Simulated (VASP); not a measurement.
# MgSi2P4 (a cell with a defect) in VASP: a series of runs, part 2 of 2

VASP 6.6.1. Earlier steps stand in the parts before.

**4. Single point, PBE**

INCAR reads:

```
  PREC = Accurate
  ENCUT = 520
  EDIFF = 1E-6
  ISMEAR = 1
  SIGMA = 0.15
  LREAL = F
  LASPH = T
  NELM = 100
  ALGO = Normal
  ISIF = 2
  LWAVE = F
  LCHARG = F
  GGA = PE
  NBANDS = 24
```

KPOINTS reads:

```
regular mesh
0
Gamma
  3 3 3
```

POSCAR reads:

```
MgSi2P4
1.0
    0.0000000000      5.7294450000      0.0000002800
    5.7294450000      0.0000000000      0.0000002800
    2.8647227500      2.8647227500     -5.0492007200
P Si Mg
4 2 1
Direct
    0.7223763389      0.0126002611      0.3040784653
    0.8245378078      0.8695456576      0.7833393231
   -0.0279800709      0.6939881128      0.3122072728
    0.3670660790      0.3659938984      0.7142869546
    0.0285032173      0.0273785010     -0.0761538322
    0.7262377686      0.2323442065      0.5342048015
    0.4308152874      0.7211001230      0.2624168450
```

Potentials or basis: VASP PAW PBE potentials, release 64 (P, Si, Mg).

On the command line:

```sh
> cat potpaw_PBE.64/P/POTCAR potpaw_PBE.64/Si/POTCAR potpaw_PBE.64/Mg/POTCAR > POTCAR
> mpirun -np 1 vasp_std > vasp.out
```

OUTCAR:

```text
PREC = Accurate
   ENCUT = 520
   EDIFF = 1E-6
   ISMEAR = 1
   LREAL = F
   LASPH = T
   NELM = 100
   ISIF = 2
   GGA = PE

 ion  position               nearest neighbor table
   1  0.722  0.013  0.304-   5 2.27   3 2.32   6 2.34   7 2.54
   2  0.825  0.870  0.783-   5 2.16   6 2.25   7 2.63
   3  0.972  0.694  0.312-   5 2.26   1 2.32   6 2.43   7 2.50   7 3.25
   4  0.367  0.366  0.714-   5 2.17   6 2.20   7 2.57
   5  0.029  0.027  0.924-   2 2.16   4 2.17   3 2.26   1 2.27   7 3.09
   6  0.726  0.232  0.534-   4 2.20   2 2.25   1 2.34   3 2.43
   7  0.431  0.721  0.262-   3 2.50   1 2.54   4 2.57   2 2.63   5 3.09   3 3.25
[... 577 lines left out ...]
  Total       -3.2812638      5.1145068      2.9988060      3.6832956     -0.0889515     -1.3289678
  in kB      -31.7178663     49.4386468     28.9875282     35.6040486     -0.8598367    -12.8462770
  external PRESSURE =      15.5694362 kB  Pullay stress =       0.0000000 kB

 VOLUME and BASIS-vectors are now :
 -----------------------------------------------------------------------------
  energy-cutoff  :      520.00
  volume of cell :      165.75
      direct lattice vectors                 reciprocal lattice vectors
     0.000000000  5.729445000  0.000000280    -0.000000005  0.174536970  0.099025577
     5.729445000  0.000000000  0.000000280     0.174536970 -0.000000005  0.099025577
     2.864722750  2.864722750 -5.049200720     0.000000010  0.000000010 -0.198051137

 POSITION                                       TOTAL-FORCE (eV/Angst)
 -----------------------------------------------------------------------------------
      0.94329      5.00992     -1.53535        -0.145183      0.142001     -0.023582
      7.22606      6.96819     -3.95524         0.012763     -0.020517     -0.029717
      4.87055      6.46352     -1.57640         0.107808     -0.057062     -0.033662
      4.14318      4.14932     -3.60658        -0.039536     -0.026414      0.043033
      2.80343      2.80987     -4.66468        -0.028745     -0.015028      0.023478
      2.86155      5.69129     -2.69731         0.032376      0.010439      0.001429
      4.88326      3.22008     -1.32500         0.060517     -0.033420      0.019020
 -----------------------------------------------------------------------------------
    total drift:                                0.000201      0.000051      0.000003

  FREE ENERGIE OF THE ION-ELECTRON SYSTEM (eV)
  ---------------------------------------------------
  free  energy   TOTEN  =       -33.8905191407 eV

  energy  without entropy=      -33.8934496491  energy(sigma->0) =      -33.89149598
```

OSZICAR:

```text
N       E                     dE             d eps       ncg     rms          rms(c)
DAV:   1     0.101006914553E+03    0.10101E+03   -0.11447E+04   672   0.101E+03
DAV:   2    -0.268381976378E+02   -0.12785E+03   -0.11932E+03   872   0.163E+02
DAV:   3    -0.350603519438E+02   -0.82222E+01   -0.81360E+01   904   0.415E+01
DAV:   4    -0.352238182447E+02   -0.16347E+00   -0.16331E+00   896   0.706E+00
DAV:   5    -0.352281071231E+02   -0.42889E-02   -0.42884E-02   976   0.109E+00    0.108E+01
DAV:   6    -0.340802731575E+02    0.11478E+01   -0.16863E+00   848   0.541E+00    0.620E+00
DAV:   7    -0.338874956291E+02    0.19278E+00   -0.10741E+00   896   0.415E+00    0.224E+00
DAV:   8    -0.338868879100E+02    0.60772E-03   -0.96160E-02   792   0.158E+00    0.916E-01
DAV:   9    -0.338892265884E+02   -0.23387E-02   -0.12482E-02   896   0.579E-01    0.247E-01
DAV:  10    -0.338899313910E+02   -0.70480E-03   -0.18028E-03   840   0.197E-01    0.126E-01
DAV:  11    -0.338903745269E+02   -0.44314E-03   -0.43759E-04   872   0.103E-01    0.494E-02
DAV:  12    -0.338904615875E+02   -0.87061E-04   -0.72487E-05   856   0.405E-02    0.212E-02
DAV:  13    -0.338905150770E+02   -0.53490E-04   -0.68105E-05   824   0.379E-02    0.822E-03
DAV:  14    -0.338905176434E+02   -0.25664E-05   -0.23047E-06   904   0.775E-03    0.407E-03
DAV:  15    -0.338905190791E+02   -0.14356E-05   -0.20156E-06   744   0.671E-03    0.131E-03
DAV:  16    -0.338905191407E+02   -0.61647E-07   -0.10404E-07   664   0.187E-03
   1 F= -.33890519E+02 E0= -.33891496E+02  d E =0.293051E-02
```

stdout:

```text
POSCAR found type information on POSCAR P SiMg
 POSCAR found :  3 types and       7 ions
 scaLAPACK will be used
 LDA part: xc-table for (Slater+PW92), standard interpolation
 POSCAR, INCAR and KPOINTS ok, starting setup
 FFT: planning ... GRIDC
 FFT: planning ... GRID_SOFT
 FFT: planning ... GRID
 WAVECAR not read
 entering main loop
```

Wall time 48 s (1 thread of AMD EPYC 9R45 (Zen 5), shared host); peak memory 0.3 GiB.

Results:

| Item | Value |
| --- | --- |
| Free energy | -33.8905 eV |
| Pressure | 1.6 GPa |
| Largest force | 0.204 eV/Å |
| Band gap on the k mesh | 1.03 eV, indirect (least direct gap 1.18 eV) |

Forces on the atoms (eV/Å):
```
P   -0.145  0.142 -0.024
P    0.013 -0.021 -0.030
P    0.108 -0.057 -0.034
P   -0.040 -0.026  0.043
Si  -0.029 -0.015  0.023
Si   0.032  0.010  0.001
Mg   0.061 -0.033  0.019
```

Stress tensor (GPa, compression positive):
```
-3.17  3.56 -1.28
 3.56  4.94 -0.09
-1.28 -0.09  2.90
```

Levels at points of the mesh, in eV from the valence-band top:
| k point | band 11 | band 12 | band 13 | band 14 | band 15 | band 16 | band 17 | band 18 | band 19 | band 20 |
| --- | --- | --- | --- | --- | --- | --- | --- | --- | --- | --- |
| (0.00, 0.00, 0.00) | -2.27 | -1.46 | -1.04 | -0.85 | 0.00 | 1.74 | 2.33 | 2.81 | 3.17 | 3.77 |

Caveat: the k mesh is coarse (spacing up to 0.42 Å⁻¹), so the values aren't converged.

**5. Single point, PBE**

INCAR reads:

```
ALGO = Normal
EDIFF = 1E-7
ENCUT = 520
GGA = PE
ISIF = 2
ISMEAR = 1
LASPH = True
LCHARG = False
LREAL = False
LWAVE = False
NBANDS = 24
NELM = 100
PREC = Accurate
SIGMA = 0.15
```

KPOINTS reads:

```
k-points
0
Gamma
  3 3 3
```

POSCAR reads:

```
MgSi2P4
1.0
    0.0000000000      5.7294450000      0.0000002800
    5.7294450000      0.0000000000      0.0000002800
    2.8647227500      2.8647227500     -5.0492007200
P Si Mg
4 2 1
Direct
    0.6392367717      0.1260369766      0.2501142823
    0.8700495480      0.8874400632      0.7574471098
    0.0360046628      0.6260372052      0.2502016171
    0.3773682690      0.3645755814      0.7427948334
   -0.0027438678      0.0342574473     -0.0262748499
    0.7208517564      0.2177550341      0.5265380424
    0.4728848547      0.6259883403      0.2501160833
```

On the command line:

```sh
> cat potpaw_PBE.64/P/POTCAR potpaw_PBE.64/Si/POTCAR potpaw_PBE.64/Mg/POTCAR > POTCAR
> mpirun -np 1 vasp_std > vasp.out
```

It took 50 s on 1 thread of AMD EPYC 9R45 (Zen 5), shared host; peak memory 0.3 GiB.

The run converged. Its results:

```yaml
Free_energy: -33.1599 eV
Pressure: -2.8 GPa
Largest_force: 0.025 eV/Å
Band_gap_on_the_k_mesh: none (metal or under the smearing width)
```

Forces in eV/Å, atoms in the order of the input:
```
P    0.000  0.022  0.000
P    0.006  0.008 -0.012
P    0.000  0.001  0.000
P   -0.006  0.008  0.012
Si  -0.002 -0.024 -0.005
Si   0.002 -0.024  0.005
Mg   0.000  0.010  0.000
```

Stress tensor (GPa, compression positive):
```
-4.88  0.00  0.48
 0.00  0.68  0.00
 0.48  0.00 -4.21
```

Levels at points of the mesh, in eV from the Fermi level:
```
           k point  band 12  band 13  band 14  band 15  band 16  band 17  band 18  band 19
(0.00, 0.00, 0.00)    -1.21    -0.98    -0.08     0.15     0.30     1.85     3.14     3.21
```

Caveat: the k mesh is coarse (spacing up to 0.42 Å⁻¹), so the values aren't converged.

**6. Single point, PBE**

INCAR reads:

```
SYSTEM = MgSi2P4
ALGO = Fast
EDIFF = 1E-7
ENCUT = 520
GGA = PE
ISIF = 2
ISMEAR = 1
LASPH = .True.
LCHARG = .False.
LREAL = .False.
LWAVE = .False.
NBANDS = 24
NELM = 100
PREC = Accurate
SIGMA = 0.15
```

KPOINTS reads:

```
k-points
0
Gamma
  3 3 3
  0 0 0
```

POSCAR reads:

```
MgSi2P4
1.0
    0.0000000000      5.7294450000      0.0000002800
    5.7294450000      0.0000000000      0.0000002800
    2.8647227500      2.8647227500     -5.0492007200
P Si Mg
4 2 1
Direct
    0.7772012462      0.2398188296      0.1959370086
    0.8311697345      0.8859258235      0.7865035876
    0.0338787185      0.5584829341      0.1884914502
    0.3579332189      0.3831923845      0.7160781296
    0.0107930169      0.0200045548     -0.0339701273
    0.7019290069      0.2243754218      0.5767386604
    0.4428428412      0.5294315073      0.2377149055
```

Potentials or basis: VASP PAW PBE potentials, release 64 (P, Si, Mg).

On the command line:

```sh
> cat potpaw_PBE.64/P/POTCAR potpaw_PBE.64/Si/POTCAR potpaw_PBE.64/Mg/POTCAR > POTCAR
> mpirun -np 1 vasp_std > vasp.out
```

Wall time 56 s (1 thread of AMD EPYC 9R45 (Zen 5), shared host); peak memory 0.31 GiB.

The run converged. Its results:

| Quantity | Value |
| --- | --- |
| Free energy | -33.8916 eV |
| Pressure | 1.6 GPa |
| Largest force | 0.199 eV/Å |
| Band gap on the k mesh | 1.03 eV, indirect (least direct gap 1.18 eV) |

Forces on the atoms (eV/Å):
```
P    0.140  0.140  0.014
P    0.050 -0.035 -0.035
P   -0.120 -0.049  0.028
P   -0.020 -0.020  0.019
Si  -0.033 -0.002  0.004
Si   0.032 -0.002 -0.016
Mg  -0.049 -0.032 -0.014
```

Stress tensor (GPa, compression positive):
```
-3.18 -3.57 -1.31
-3.57  4.98  0.10
-1.31  0.10  2.90
```

Levels at points of the mesh, in eV from the valence-band top:
```tsv
k point	band 11	band 12	band 13	band 14	band 15	band 16	band 17	band 18	band 19	band 20
(0.00, 0.00, 0.00)	-2.27	-1.46	-1.04	-0.85	0.00	1.74	2.34	2.81	3.17	3.77
```

Caveat: the k mesh is coarse (spacing up to 0.42 Å⁻¹), so the values aren't converged.
